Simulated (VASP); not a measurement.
# Ba2CuHgO4 (P4/mmm) in VASP: further runs, part 2 of 2

VASP 6.6.1. Earlier steps stand in the parts before.

### Step 3. Single point, PBEsol (16.66 Å³/atom)

INCAR reads:

```
ALGO = Normal ; EDIFF = 1E-6
ENCUT = 600 ; GGA = PS
GGA_COMPAT = False ; ISIF = 2
ISMEAR = 0 ; LASPH = True
LCHARG = False ; LREAL = False
LWAVE = False ; NBANDS = 44
NELM = 120 ; PREC = Accurate
SIGMA = 0.1
```

KPOINTS reads:

```
k-points
0
Gamma
  10 10 4
```

POSCAR reads:

```
Ba2CuHgO4
1.0
    3.7930096619      0.0000000000      0.0000000000
    0.0000000000      3.7930096619      0.0000000000
    0.0000000000      0.0000000000      9.2650279340
Ba Cu Hg O
2 1 1 4
Direct
    0.5000000000      0.5000000000      0.7008206731
    0.5000000000      0.5000000000      0.2991793269
    0.0000000000      0.0000000000      0.5000000000
    0.0000000000      0.0000000000      0.0000000000
    0.0000000000      0.0000000000      0.7882901981
    0.0000000000      0.0000000000      0.2117098019
    0.0000000000      0.5000000000      0.5000000000
    0.5000000000      0.0000000000      0.5000000000
```

Potentials or basis: VASP PAW PBE potentials, release 64 (Ba_sv, Cu, Hg, O).

The run is started by

```
cat potpaw_PBE.64/Ba_sv/POTCAR potpaw_PBE.64/Cu/POTCAR potpaw_PBE.64/Hg/POTCAR potpaw_PBE.64/O/POTCAR > POTCAR
mpirun -np 1 vasp_std > vasp.out
```

OUTCAR:

```text
EDIFF = 1E-6
   ENCUT = 600
   GGA = PS
   ISIF = 2
   ISMEAR = 0
   LASPH = True
   LREAL = False
   NELM = 120
   PREC = Accurate

 ion  position               nearest neighbor table
   1  0.500  0.500  0.701-   7 2.66   8 2.66   8 2.66   7 2.66   5 2.80   5 2.80   5 2.80   5 2.80
                             3 3.26   3 3.26   3 3.26   3 3.26   2 3.72   4 3.86   4 3.86   4 3.86
   2  0.500  0.500  0.299-   7 2.66   8 2.66   8 2.66   7 2.66   6 2.80   6 2.80   6 2.80   6 2.80
                             3 3.26   3 3.26   3 3.26   3 3.26   1 3.72   4 3.86   4 3.86   4 3.86
   3  0.000  0.000  0.500-   7 1.90   8 1.90   7 1.90   8 1.90   1 3.26   2 3.26   1 3.26   1 3.26
                             2 3.26   2 3.26   1 3.26   2 3.26
   4  0.000  0.000  0.000-   5 1.96   6 1.96   1 3.86   2 3.86   1 3.86   2 3.86   1 3.86   2 3.86
                             1 3.86   2 3.86
   5  0.000  0.000  0.788-   4 1.96   1 2.80   1 2.80   1 2.80   1 2.80
   6  0.000  0.000  0.212-   4 1.96   2 2.80   2 2.80   2 2.80   2 2.80
   7  0.000  0.500  0.500-   3 1.90   3 1.90   1 2.66   2 2.66   1 2.66   2 2.66
   8  0.500  0.000  0.500-   3 1.90   3 1.90   1 2.66   1 2.66   2 2.66   2 2.66

  LATTYP: Found a simple tetragonal cell.
 ALAT       =     3.7930096619
 C/A-ratio  =     2.4426586695

  Lattice vectors:

 A1 = (   3.7930096619,   0.0000000000,   0.0000000000)
 A2 = (   0.0000000000,   3.7930096619,   0.0000000000)
 A3 = (   0.0000000000,   0.0000000000,   9.2650279340)

Analysis of symmetry for initial positions (statically):
=====================================================================
 Subroutine PRICEL returns:
 Original cell was already a primitive cell.

 Routine SETGRP: Setting up the symmetry group for a
 simple tetragonal supercell.

 Subroutine GETGRP returns: Found 16 space group operations
 (whereof 16 operations were pure point group operations)
 out of a pool of 16 trial point group operations.

The static configuration has the point symmetry D_4h.

Analysis of symmetry for dynamics (positions and initial velocities):
=====================================================================
[... 150 lines left out ...]
   IVDW    =     0    specifies the selected vdW correction
   LEPSILON=     F    determine dielectric tensor
   LRPA    =     F    only Hartree local field effects (RPA)
 non-spin polarized calculation
 Gauss-broadening in eV      SIGMA  =   0.10
  energy-cutoff  :      600.00
  volume of cell :      133.30
 maximum number of plane-waves:      4486
   NGX = 15   NGY = 15   NGZ = 37

 number of electron      67.0000017 magnetization

 Free energy of the ion-electron system (eV)
  ---------------------------------------------------
  ext. energy  EPLUGINS =         0.00000000
  ---------------------------------------------------
  free energy    TOTEN  =       -42.97075452 eV

  energy without entropy =      -42.96419651  energy(sigma->0) =      -42.96747551

 E-fermi :   3.4896     XC(G=0): -10.5210

 val. band max:        3.4606754822   @ k =   0.4000   0.1000   0.5000
 cond. band min:       3.5048579447   @ k =   0.5000   0.1000   0.5000
 fundamental gap:      0.0441824625
 Fermi energy:         3.4895947904

 k-point     1 :       0.0000    0.0000    0.0000
  band No.  band energies     occupation
      1     -22.9713      2.00000
      2     -22.8427      2.00000
      3     -15.1604      2.00000
      4     -14.9331      2.00000
      5     -14.3376      2.00000
      6     -13.6037      2.00000
[... 1117 lines left out ...]
     43      10.0383      0.00000
     44      10.3883      0.00000

 [... further k-points ...]

------------------------ aborting loop because EDIFF is reached ----------------------------------------

  FORCE on cell =-STRESS in cart. coord.  units (eV):
  Direction    XX          YY          ZZ          XY          YZ          ZX
  --------------------------------------------------------------------------------------
  -------------------------------------------------------------------------------------
  Total        5.4357105      5.4357105      6.6835241      0.0000000     -0.0000000      0.0000000
  in kB       65.3359593     65.3359593     80.3343848      0.0000000     -0.0000000      0.0000000
  external PRESSURE =      70.3354344 kB  Pullay stress =       0.0000000 kB

 VOLUME and BASIS-vectors are now :
 -----------------------------------------------------------------------------
  energy-cutoff  :      600.00
  volume of cell :      133.30
      direct lattice vectors                 reciprocal lattice vectors
     3.793009662  0.000000000  0.000000000     0.263642882  0.000000000  0.000000000
     0.000000000  3.793009662  0.000000000     0.000000000  0.263642882  0.000000000
     0.000000000  0.000000000  9.265027934     0.000000000  0.000000000  0.107932756

 POSITION                                       TOTAL-FORCE (eV/Angst)
 -----------------------------------------------------------------------------------
      1.89650      1.89650      6.49312         0.000000      0.000000      0.233804
      1.89650      1.89650      2.77190         0.000000     -0.000000     -0.233804
      0.00000      0.00000      4.63251         0.000000      0.000000      0.000000
      0.00000      0.00000      0.00000         0.000000      0.000000      0.000000
      0.00000      0.00000      7.30353         0.000000     -0.000000     -0.352058
      0.00000      0.00000      1.96150        -0.000000     -0.000000      0.352058
      0.00000      1.89650      4.63251         0.000000      0.000000      0.000000
      1.89650      0.00000      4.63251         0.000000      0.000000      0.000000
 -----------------------------------------------------------------------------------
    total drift:                               -0.000000     -0.000000      0.000000

  FREE ENERGIE OF THE ION-ELECTRON SYSTEM (eV)
  ---------------------------------------------------
  free  energy   TOTEN  =       -42.9707545174 eV

  energy  without entropy=      -42.9641965102  energy(sigma->0) =      -42.96747551
```

OSZICAR:

```text
N       E                     dE             d eps       ncg     rms          rms(c)
DAV:   1     0.784388501738E+03    0.78439E+03   -0.34110E+04  5544   0.181E+03
DAV:   2     0.529784165817E+02   -0.73141E+03   -0.67765E+03  6116   0.451E+02
DAV:   3    -0.495518881391E+02   -0.10253E+03   -0.99535E+02  7104   0.173E+02
DAV:   4    -0.558055391612E+02   -0.62537E+01   -0.62154E+01  8648   0.399E+01
DAV:   5    -0.559787195471E+02   -0.17318E+00   -0.17294E+00  7772   0.558E+00    0.257E+01
DAV:   6    -0.472331629565E+02    0.87456E+01   -0.82229E+01  7700   0.104E+02    0.174E+01
DAV:   7    -0.434126638348E+02    0.38205E+01   -0.21432E+01  8312   0.956E+01    0.106E+01
DAV:   8    -0.431565420195E+02    0.25612E+00   -0.39769E+00  7864   0.130E+01    0.493E+00
DAV:   9    -0.429667782027E+02    0.18976E+00   -0.33991E-01  7696   0.566E+00    0.860E-01
DAV:  10    -0.429707706477E+02   -0.39924E-02   -0.12033E-01  7352   0.245E+00    0.758E-01
DAV:  11    -0.429700257845E+02    0.74486E-03   -0.10235E-02  8016   0.110E+00    0.504E-01
DAV:  12    -0.429706270757E+02   -0.60129E-03   -0.36273E-03  8068   0.616E-01    0.204E-01
DAV:  13    -0.429708411803E+02   -0.21410E-03   -0.19103E-03  7840   0.933E-01    0.856E-02
DAV:  14    -0.429707798149E+02    0.61365E-04   -0.74454E-04  7844   0.685E-01    0.472E-02
DAV:  15    -0.429707500767E+02    0.29738E-04   -0.94994E-05  8116   0.193E-01    0.137E-02
DAV:  16    -0.429707544540E+02   -0.43773E-05   -0.22168E-05  7068   0.542E-02    0.561E-03
DAV:  17    -0.429707545174E+02   -0.63449E-07   -0.27115E-06  6256   0.138E-02
   1 F= -.42970755E+02 E0= -.42967476E+02  d E =-.655801E-02
```

Run time: 9.8 min. Hardware: 1 thread of Oxide Virtual Turin-like, shared host; peak memory 0.52 GiB.

What came out:

```
Free energy            : -42.9708 eV
Pressure               : 7.0 GPa
Largest force          : 0.352 eV/Å
Band gap on the k mesh : zero (an odd number of electrons rules out a gap without spin polarisation)
```

Forces on the atoms (eV/Å):
```
Ba   0.000  0.000  0.234
Ba   0.000  0.000 -0.234
Cu   0.000  0.000  0.000
Hg   0.000  0.000  0.000
O    0.000  0.000 -0.352
O    0.000  0.000  0.352
O    0.000  0.000  0.000
O    0.000  0.000  0.000
```

Stress tensor (GPa, compression positive):
```
6.53 0.00 0.00
0.00 6.53 0.00
0.00 0.00 8.03
```

Caveat: the cell stands under pressure; the PAW data sets were made with another functional, which shifts forces and pressure a little; spin-orbit coupling is left out, which moves the levels of the heavy elements; an odd number of electrons without spin polarisation forces a metal; a magnetic or distorted state may lie lower; semilocal functionals often make such compounds metallic where correlation or magnetic order opens a gap, which also shifts bond lengths.

### Step 4. Single point, PBEsol (18.26 Å³/atom)

This run uses another cell than the first one, of 18.26 Å³/atom.

INCAR reads:

```
PREC     = Accurate       # precision mode
ENCUT    = 600            # plane-wave cutoff, eV
EDIFF    = 1E-6           # SCF threshold, eV
ISMEAR   = 0              # smearing method
SIGMA    = 0.1            # smearing width, eV
LREAL    = False          # projectors in reciprocal space
LASPH    = True           # aspherical terms in the spheres
NELM     = 120            # most SCF steps
ALGO     = Normal         # electronic algorithm
ISIF     = 2              # what is computed and relaxed
LWAVE    = False          # write WAVECAR
LCHARG   = True           # write CHGCAR
GGA      = PS             # functional
LELF     = True           # ELF
LVHAR    = True         
NBANDS   = 44             # bands
GGA_COMPAT= False
```

KPOINTS reads:

```
Automatic mesh
0
Gamma
  10 10 4
```

POSCAR reads:

```
Ba2CuHgO4
1.0
    3.8842629961      0.0000000000      0.0000000000
    0.0000000000      3.8842629961      0.0000000000
    0.0000000000      0.0000000000      9.6806996739
Ba Cu Hg O
2 1 1 4
Direct
    0.5000000000      0.5000000000      0.6949051985
    0.5000000000      0.5000000000      0.3050948015
    0.0000000000      0.0000000000      0.5000000000
    0.0000000000      0.0000000000      0.0000000000
    0.0000000000      0.0000000000      0.7956861572
    0.0000000000      0.0000000000      0.2043138428
    0.0000000000      0.5000000000      0.5000000000
    0.5000000000      0.0000000000      0.5000000000
```

The run is started by

```
cat potpaw_PBE.64/Ba_sv/POTCAR potpaw_PBE.64/Cu/POTCAR potpaw_PBE.64/Hg/POTCAR potpaw_PBE.64/O/POTCAR > POTCAR
mpirun -np 1 vasp_std > vasp.out
```

Run time: 11 min. Hardware: 1 thread of Oxide Virtual Turin-like, shared host; peak memory 0.58 GiB.

The run converged. Its results:

```
Free energy            : -43.1792 eV
Pressure               : -0.3 GPa
Largest force          : 0.336 eV/Å
Band gap on the k mesh : zero (an odd number of electrons rules out a gap without spin polarisation)
```

Forces in eV/Å, atoms in the order of the input:
```
Ba   0.000  0.000  0.206
Ba   0.000  0.000 -0.206
Cu   0.000  0.000  0.000
Hg   0.000  0.000  0.000
O    0.000  0.000 -0.336
O    0.000  0.000  0.336
O    0.000  0.000  0.000
O    0.000  0.000  0.000
```

Stress tensor (GPa, compression positive):
```
-0.83  0.00  0.00
 0.00 -0.83  0.00
 0.00  0.00  0.71
```

Levels at points of the mesh, in eV from the Fermi level:
| k point | band 32 | band 33 | band 34 | band 35 | band 36 | band 37 |
| --- | --- | --- | --- | --- | --- | --- |
| (0.00, 0.00, 0.00) | -1.52 | -1.31 | -1.31 | 1.21 | 3.14 | 3.52 |
| (0.50, 0.00, 0.00) | -0.79 | -0.70 | -0.47 | 0.77 | 2.70 | 4.55 |
| (0.50, 0.50, 0.00) | -0.59 | -0.59 | 2.24 | 2.45 | 2.45 | 3.32 |
| (0.00, 0.00, 0.50) | -1.77 | -1.15 | -1.15 | 1.63 | 3.14 | 3.16 |
| (0.50, 0.00, 0.50) | -0.79 | -0.74 | -0.37 | 0.78 | 2.54 | 4.34 |
| (0.50, 0.50, 0.50) | -0.63 | -0.63 | 2.11 | 2.24 | 2.48 | 2.48 |

Caveat: the PAW data sets were made with another functional, which shifts forces and pressure a little; spin-orbit coupling is left out, which moves the levels of the heavy elements; an odd number of electrons without spin polarisation forces a metal; a magnetic or distorted state may lie lower; semilocal functionals often make such compounds metallic where correlation or magnetic order opens a gap, which also shifts bond lengths. With open d or f shells a metallic result of PBEsol can be an artefact of self-interaction; +U or a hybrid may open a gap.

### Step 5. Single point, PBEsol (18.79 Å³/atom)

This run uses another cell than the first one, of 18.79 Å³/atom.

INCAR reads:

```
  PREC = Accurate
  ENCUT = 600
  EDIFF = 1E-6
  ISMEAR = 0
  SIGMA = 0.1
  LREAL = False
  LASPH = True
  NELM = 120
  ALGO = Normal
  ISIF = 2
  LWAVE = False
  LCHARG = False
  GGA = PS
  NBANDS = 44
  GGA_COMPAT = False
```

KPOINTS reads:

```
regular mesh
0
Gamma
  10 10 4
```

POSCAR reads:

```
Ba2CuHgO4
1.0
    3.9156146076      0.0000000000      0.0000000000
    0.0000000000      3.9156146076      0.0000000000
    0.0000000000      0.0000000000      9.8037620682
Ba Cu Hg O
2 1 1 4
Direct
    0.5000000000      0.5000000000      0.6933810484
    0.5000000000      0.5000000000      0.3066189516
    0.0000000000      0.0000000000      0.5000000000
    0.0000000000      0.0000000000      0.0000000000
    0.0000000000      0.0000000000      0.7976465297
    0.0000000000      0.0000000000      0.2023534703
    0.0000000000      0.5000000000      0.5000000000
    0.5000000000      0.0000000000      0.5000000000
```

The run is started by

```
cat potpaw_PBE.64/Ba_sv/POTCAR potpaw_PBE.64/Cu/POTCAR potpaw_PBE.64/Hg/POTCAR potpaw_PBE.64/O/POTCAR > POTCAR
mpirun -np 1 vasp_std > vasp.out
```

Run time: 12 min. Hardware: 1 thread of Oxide Virtual Turin-like, shared host; peak memory 0.59 GiB.

It converged, with:

| Item | Value |
| --- | --- |
| Free energy | -43.1360 eV |
| Pressure | -2.2 GPa |
| Largest force | 0.328 eV/Å |
| Band gap on the k mesh | zero (an odd number of electrons rules out a gap without spin polarisation) |

Forces on the atoms (eV/Å):
```
Ba   0.000  0.000  0.195
Ba   0.000  0.000 -0.195
Cu   0.000  0.000  0.000
Hg   0.000  0.000  0.000
O    0.000  0.000 -0.328
O    0.000  0.000  0.328
O    0.000  0.000  0.000
O    0.000  0.000  0.000
```

Stress tensor (GPa, compression positive):
```
-2.65  0.00  0.00
 0.00 -2.65  0.00
 0.00  0.00 -1.18
```

Levels at points of the mesh, in eV from the Fermi level:
```
           k point  band 32  band 33  band 34  band 35  band 36  band 37
(0.00, 0.00, 0.00)    -1.33    -1.23    -1.23     1.29     3.26     3.52
(0.50, 0.00, 0.00)    -0.74    -0.65    -0.47     1.03     2.81     4.53
(0.50, 0.50, 0.00)    -0.55    -0.55     2.19     2.69     2.69     3.38
(0.00, 0.00, 0.50)    -1.61    -1.03    -1.03     1.75     3.08     3.26
(0.50, 0.00, 0.50)    -0.74    -0.69    -0.38     1.05     2.66     4.34
(0.50, 0.50, 0.50)    -0.58    -0.58     2.17     2.19     2.72     2.72
```

Caveat: the PAW data sets were made with another functional, which shifts forces and pressure a little; spin-orbit coupling is left out, which moves the levels of the heavy elements; an odd number of electrons without spin polarisation forces a metal; a magnetic or distorted state may lie lower; semilocal functionals often make such compounds metallic where correlation or magnetic order opens a gap, which also shifts bond lengths. With open d or f shells a metallic result of PBEsol can be an artefact of self-interaction; +U or a hybrid may open a gap.

### Step 6. Summary

```tsv
task	cell	gap on the mesh (eV)	pressure (GPa)	largest force (eV/Å)
relaxation of shape and atoms at fixed volume	relaxed from a = 3.782, b = 3.782, c = 9.317 Å, 8 atoms, atomic positions A	none	6.0	-
single point	a = 3.793, b = 3.793, c = 9.265 Å, 8 atoms, atomic positions B	none	7.0	0.35
single point	a = 3.884, b = 3.884, c = 9.681 Å, 8 atoms, atomic positions C	none	-0.3	0.34
single point	a = 3.916, b = 3.916, c = 9.804 Å, 8 atoms, atomic positions D	none	-2.2	0.33
```

Alike in all rows: level PBEsol; potentials or basis VASP PAW PBE potentials, release 64 (Ba_sv, Cu, Hg, O); no spin polarisation; k mesh 10 × 10 × 4; cutoff (eV) 600; smearing gaussian 0.1 eV.

Caveats: the PAW data sets were made with another functional, which shifts forces and pressure a little; spin-orbit coupling is left out, which moves the levels of the heavy elements; an odd number of electrons without spin polarisation forces a metal; a magnetic or distorted state may lie lower; semilocal functionals often make such compounds metallic where correlation or magnetic order opens a gap, which also shifts bond lengths; the cell stands under pressure (at least some runs).

Absolute energies hang on the potentials; compare differences alone.

The gap in the log of VASP goes by the Fermi energy; the results here count the filled bands.